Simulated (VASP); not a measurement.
Wanted: the native input for a VASP 6.6.1 run.

```
Task                   : single point
Functional             : PBE
Potentials or basis    : VASP PAW PBE potentials, release 64 (Cd, Sc_sv)
Cutoff                 : 520 eV
k mesh                 : 10 × 10 × 10
Occupations            : methfessel-paxton, width 0.1 eV
Spin                   : no spin polarisation
Dipole correction      : no
Further INCAR settings : ALGO = Normal; EDIFF = 1e-07; NBANDS = 18
```

The structure of ScCd lies in POSCAR:

```
ScCd
1.0
    3.5262555900      0.0000000000      0.0000000000
    0.0000000000      3.5262555900      0.0000000000
    0.0000000000      0.0000000000      3.5262555900
Cd Sc
1 1
Direct
    0.0000000000      0.0000000000      0.0000000000
    0.5000000000      0.5000000000      0.5000000000
```

The cell comes from a database or a generator and needn't be the stable form of this composition.

The input as run:

INCAR

```
PREC = Accurate
ENCUT = 520
EDIFF = 1E-7
ISMEAR = 1
SIGMA = 0.1
LREAL = F
LASPH = T
NELM = 100
ALGO = Normal
ISIF = 2
LWAVE = F
LCHARG = F
GGA = PE
NBANDS = 18
```

KPOINTS

```
regular mesh
0
Gamma
  10 10 10
```

Potentials or basis: VASP PAW PBE potentials, release 64 (Cd, Sc_sv).

Launch:

```bash
$ cat potpaw_PBE.64/Cd/POTCAR potpaw_PBE.64/Sc_sv/POTCAR > POTCAR
$ mpirun -np 1 vasp_std > vasp.out
```

It gave:

```yaml
Pressure: 1.1 GPa
Band_gap_on_the_k_mesh: none (metal or under the smearing width)
```

Run time: 21 s on 1 thread of Intel(R) Xeon(R) 6975P-C (Granite Rapids), with other jobs on the host, peak memory 0.18 GiB.
